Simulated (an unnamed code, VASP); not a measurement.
# Cross-check of Si3N4 between VASP and the unnamed code, part 2 of 2

Wanted: the spread between two codes on one cell, functional and k mesh. The cell is taken from a series of runs on this material, whose earlier steps may have relaxed, scaled, displaced or heated it; both programs get it as it stands.

VASP 6.6.1 and the unnamed code.

So far: The structure; the unnamed code: single point, HSE06.

### Step 3. VASP: single point, HSE06

Level of this step: HSE06; plane waves and PAW (Si, N) (VASP).

The same cell, functional and mesh now go to VASP, with its own data sets.

Lines of VASP's logs that name or quote its potential files are left out.

The run reads the wave functions of an earlier VASP run, which isn't shown here.

INCAR reads:

```
SYSTEM = Si3N4
PREC = Accurate
ENCUT = 520
EDIFF = 1E-06
NELM = 100
ISMEAR = 0
SIGMA = 0.01
LREAL = .FALSE.
ALGO = Normal
LHFCALC = .TRUE.
AEXX = 0.25
GGA = PE
HFSCREEN = 0.208
LASPH = .TRUE.
NBANDS = 46
PRECFOCK = Fast
LORBIT = 11
LWAVE = .FALSE.
LCHARG = .FALSE.
ISIF = 2
```

POSCAR reads:

```
Si3N4
1.0
    7.7564880000      0.0000000000      0.0000000000
   -3.8782440000      6.7173156521      0.0000000000
    0.0000000000      0.0000000000      2.9644260000
Si N
6 8
Direct
    0.7709434722      0.1768505666      0.2500000000
    0.5940929056      0.7709434722      0.7500000000
    0.8231494334      0.5940929056      0.2500000000
    0.2290565278      0.8231494334      0.7500000000
    0.4059070944      0.2290565278      0.2500000000
    0.1768505666      0.4059070944      0.7500000000
    0.0328165640      0.3304177397      0.2500000000
    0.7023988243      0.0328165640      0.7500000000
    0.6695822603      0.7023988243      0.2500000000
    0.9671834360      0.6695822603      0.7500000000
    0.2976011757      0.9671834360      0.2500000000
    0.3304177397      0.2976011757      0.7500000000
    0.6666666667      0.3333333333      0.2500000000
    0.3333333333      0.6666666667      0.7500000000
```

KPOINTS reads:

```
Automatic mesh
0
Gamma
3 3 4
0 0 0
```

Potentials, in the order of the species: Si and N (PBE family, release 64).

Run with:

```
$ export OMP_NUM_THREADS=3
$ mpirun -np 1 vasp_std
```

Numbers of over 12 decimals in the logs are rounded to 6 here.

The log of the run:

```text
[banner, memory and clock lines left out]
running    1 mpi-ranks, on    1 nodes
 distrk:  each k-point on    1 cores,    1 groups
 distr:  one band on    1 cores,    1 groups
 Offloading initialized ...    1 GPUs detected
 POSCAR found type information on POSCAR SiN
 POSCAR found :  2 types and      14 ions
 LDA part: xc-table for (Slater+PW92), standard interpolation
 found WAVECAR, reading the header
 POSCAR, INCAR and KPOINTS ok, starting setup
 FFT: planning ... GRIDC
 FFT: planning ... GRID_SOFT
 FFT: planning ... GRID
 reading WAVECAR
 the WAVECAR file was read successfully
 initial charge from wavefunction
 entering main loop
       N       E                     dE             d eps       ncg     rms          rms(c)
DAV:   1    -0.136400876796E+03   -0.13640E+03   -0.21548E+00   894   0.766E+00    0.668E+00
DAV:   2    -0.136419156784E+03   -0.18280E-01   -0.75381E-02  1002   0.130E+00    0.496E+00
DAV:   3    -0.136414076572E+03    0.50802E-02   -0.33561E-03  1032   0.262E-01    0.294E+00
DAV:   4    -0.136412493699E+03    0.15829E-02   -0.14865E-03   986   0.141E-01    0.168E+00
DAV:   5    -0.136412065809E+03    0.42789E-03   -0.30631E-04  1008   0.693E-02    0.952E-01
DAV:   6    -0.136411923653E+03    0.14216E-03   -0.69236E-05   990   0.403E-02    0.541E-01
DAV:   7    -0.136411879517E+03    0.44136E-04   -0.24917E-05   986   0.259E-02    0.306E-01
DAV:   8    -0.136411866975E+03    0.12542E-04   -0.69423E-06  1016   0.142E-02    0.174E-01
DAV:   9    -0.136411863539E+03    0.34362E-05   -0.20546E-06   696   0.785E-03    0.995E-02
DAV:  10    -0.136411862911E+03    0.62736E-06   -0.10299E-06   602   0.546E-03
   1 F= -.13641186E+03 E0= -.13641186E+03  d E =-.117655E-14
```

Parts of OUTCAR (step 3):

```text
ion  position               nearest neighbor table
   1  0.771  0.177  0.250-  13 1.76   7 1.77   8 1.77   8 1.77   3 3.05   5 3.05   2 3.11   2 3.11
                             6 3.11   6 3.11
   2  0.594  0.771  0.750-  14 1.76   8 1.77   9 1.77   9 1.77   6 3.05   4 3.05   1 3.11   1 3.11
                             3 3.11   3 3.11
   3  0.823  0.594  0.250-  13 1.76   9 1.77  10 1.77  10 1.77   1 3.05   5 3.05   4 3.11   4 3.11
                             2 3.11   2 3.11
   4  0.229  0.823  0.750-  14 1.76  10 1.77  11 1.77  11 1.77   6 3.05   2 3.05   5 3.11   5 3.11
                             3 3.11   3 3.11
   5  0.406  0.229  0.250-  13 1.76  11 1.77  12 1.77  12 1.77   3 3.05   1 3.05   4 3.11   4 3.11
                             6 3.11   6 3.11
   6  0.177  0.406  0.750-  14 1.76  12 1.77   7 1.77   7 1.77   4 3.05   2 3.05   1 3.11   1 3.11
                             5 3.11   5 3.11
   7  0.033  0.330  0.250-   1 1.77   6 1.77   6 1.77
   8  0.702  0.033  0.750-   2 1.77   1 1.77   1 1.77
   9  0.670  0.702  0.250-   3 1.77   2 1.77   2 1.77
  10  0.967  0.670  0.750-   4 1.77   3 1.77   3 1.77
  11  0.298  0.967  0.250-   5 1.77   4 1.77   4 1.77
  12  0.330  0.298  0.750-   6 1.77   5 1.77   5 1.77
  13  0.667  0.333  0.250-   1 1.76   3 1.76   5 1.76
  14  0.333  0.667  0.750-   4 1.76   6 1.76   2 1.76

  LATTYP: Found a hexagonal cell.
 ALAT       =     7.7564880000
 C/A-ratio  =     0.3821866288

 Subroutine GETGRP returns: Found 12 space group operations
 (whereof  6 operations were pure point group operations)

The static configuration has the point symmetry S_6 .
 The point group associated with its full space group is C_6h.

 Found      9 irreducible k-points:

   k-points           NKPTS =      9   k-points in BZ     NKDIM =     36   number of bands    NBANDS=     46

   dimension x,y,z NGX =    60 NGY =   60 NGZ =   24
   dimension x,y,z NGXF=   120 NGYF=  120 NGZF=   48

   ENCUT  =  520.0 eV  38.22 Ry    6.18 a.u.  14.42 14.42  5.51*2*pi/ulx,y,z

   NELECT =      64.0000    total number of electrons

 k-points in reciprocal lattice and weights: Automatic mesh
   0.00000000  0.00000000  0.00000000       0.028
   0.33333333  0.00000000  0.00000000       0.167
   0.33333333  0.33333333  0.00000000       0.056
   0.00000000  0.00000000  0.25000000       0.056
   0.33333333  0.00000000  0.25000000       0.333
   0.33333333  0.33333333  0.25000000       0.111
   0.00000000  0.00000000  0.50000000       0.028
   0.33333333  0.00000000  0.50000000       0.167
   0.33333333  0.33333333  0.50000000       0.056

  exchange ACFDT corr.  =         0.00000000  see jH, gK, PRB 81, 115126

 average (electrostatic) potential at core
       1 -79.5277       2 -79.5277       3 -79.5277       4 -79.5277       5 -79.5277
       6 -79.5277       7 -56.4653       8 -56.4653       9 -56.4653      10 -56.4653
      11 -56.4653      12 -56.4653      13 -56.1358      14 -56.1358

 E-fermi :   5.2379

 k-point     1 :       0.0000    0.0000    0.0000
  band No.  band energies     occupation
    ...
     28       3.9847      2.00000
     29       3.9847      2.00000
     30       4.7705      2.00000
     31       4.8069      2.00000
     32       5.0180      2.00000
     33      10.7640      0.00000
     34      10.9408      0.00000
     35      11.2606      0.00000
     36      11.2606      0.00000
     37      11.5382      0.00000
    ...

 k-point     2 :       0.3333    0.0000    0.0000
  band No.  band energies     occupation
    ...
     28       3.6173      2.00000
     29       3.9090      2.00000
     30       4.5586      2.00000
     31       4.8521      2.00000
     32       4.9886      2.00000
     33      10.9884      0.00000
     34      11.0491      0.00000
     35      11.3147      0.00000
     36      11.5011      0.00000
     37      11.8558      0.00000
    ...

 k-point     3 :       0.3333    0.3333    0.0000
  band No.  band energies     occupation
    ...
     28       3.6706      2.00000
     29       4.0923      2.00000
     30       4.0923      2.00000
     31       4.9340      2.00000
     32       4.9340      2.00000
     33      11.0777      0.00000
     34      11.2527      0.00000
     35      11.2527      0.00000
     36      11.9610      0.00000
     37      11.9610      0.00000
    ...

  Total      -14.0591626    -14.0591626    -14.9046235      0.0000006     -0.0000000      0.0000000
  in kB     -145.8372745   -145.8372745   -154.6073365      0.0000059     -0.0000000      0.0000000
  external PRESSURE =    -148.7606285 kB  Pullay stress =       0.0000000 kB

  energy-cutoff  :      520.00
  volume of cell :      154.45
      direct lattice vectors                 reciprocal lattice vectors
     7.756488000  0.000000000  0.000000000     0.128924328  0.074434495 -0.000000000
    -3.878244000  6.717315652  0.000000000     0.000000000  0.148868991  0.000000000
     0.000000000  0.000000000  2.964426000     0.000000000 -0.000000000  0.337333433

 POSITION                                       TOTAL-FORCE (eV/Angst)
 -----------------------------------------------------------------------------------
      5.29394      1.18796      0.74111         0.004946      0.021214     -0.000000
      1.61817      5.17867      2.22332        -0.015899      0.014891      0.000000
      4.08071      3.99071      0.74111        -0.020845     -0.006324      0.000000
     -1.41570      5.52935      2.22332        -0.004946     -0.021214      0.000000
      2.26008      1.53864      0.74111         0.015899     -0.014891     -0.000000
     -0.20247      2.72661      2.22332         0.020845      0.006324      0.000000
     -1.02690      2.21952      0.74111         0.054275      0.026481     -0.000000
      5.32088      0.22044      2.22332         0.004204      0.060244      0.000000
      2.46953      4.71823      0.74111        -0.050070      0.033763      0.000000
      4.90514      4.49780      2.22332        -0.054275     -0.026481     -0.000000
     -1.44263      6.49688      0.74111        -0.004204     -0.060244     -0.000000
      1.40871      1.99908      2.22332         0.050070     -0.033763     -0.000000
      3.87824      2.23911      0.74111        -0.000000     -0.000000      0.000000
     -0.00000      4.47821      2.22332        -0.000000     -0.000000      0.000000
 -----------------------------------------------------------------------------------
    total drift:                                0.000011     -0.000007      0.000000

  FREE ENERGIE OF THE ION-ELECTRON SYSTEM (eV)
  ---------------------------------------------------
  free  energy   TOTEN  =      -136.4118629113 eV

  energy  without entropy=     -136.4118629113  energy(sigma->0) =     -136.41186291

 total charge
# of ion       s       p       d       tot
------------------------------------------
    1        0.672   0.933   0.000   1.605
    2        0.672   0.933   0.000   1.605
    3        0.672   0.933   0.000   1.605
    4        0.672   0.933   0.000   1.605
    5        0.672   0.933   0.000   1.605
    6        0.672   0.933   0.000   1.605
    7        1.214   2.696   0.000   3.910
    8        1.214   2.696   0.000   3.910
    9        1.214   2.696   0.000   3.910
   10        1.214   2.696   0.000   3.910
   11        1.214   2.696   0.000   3.910
   12        1.214   2.696   0.000   3.910
   13        1.218   2.705   0.000   3.923
   14        1.218   2.705   0.000   3.923
--------------------------------------------------
tot         13.751  27.186   0.000  40.936

[... 3 further parts left out ...]
```

The run ends at a pressure of -14.88 GPa, with forces up to 0.060 eV/Å.

### Step 4. Side by side

Known differences besides the potentials themselves: exact exchange at q = 0 is treated differently, which shows on coarse meshes; VASP keeps PBE cores, the unnamed code makes them for the functional; fixed occupations in the unnamed code, narrow Gaussian smearing in VASP; the cutoff is 420 eV in the unnamed code and 520 eV in VASP; VASP takes a coarser grid for exact exchange (PRECFOCK = Fast). Total energies have different zeros and are not compared.

Both answers:

```
              quantity  unnamed  VASP  difference
gap on the k mesh (eV)   5.582  5.577      +0.005
```

A gap on the mesh is an upper bound, since the band edges may lie between its points.

### Step 5. Summary of results

| Quantity | Value |
| --- | --- |
| difference in gap on the k mesh (single point, HSE06) | 0.0049 eV |

What this shows: The difference in gap on the k mesh is 0.0049 eV (single point, HSE06), within the 0.08 eV picked in this series as the mark of a large difference. How closely two codes agree says nothing of how well the functional describes the real material.

[Lines on the potential files, build, host, timing and source positions are cut from VASP's logs without a mark.]

[Logs are printed without paths, hosts, clocks, repeated set-up lines and the standing remarks that a program may print on its own settings, such as how far it seeks lower states.]

[Hosts, paths, dates, database ids (printed as entryN), source tags and the programs' standing remarks are cut or masked in the printed files.]

[VASP runs that did not converge can be left out without a line of their own.]
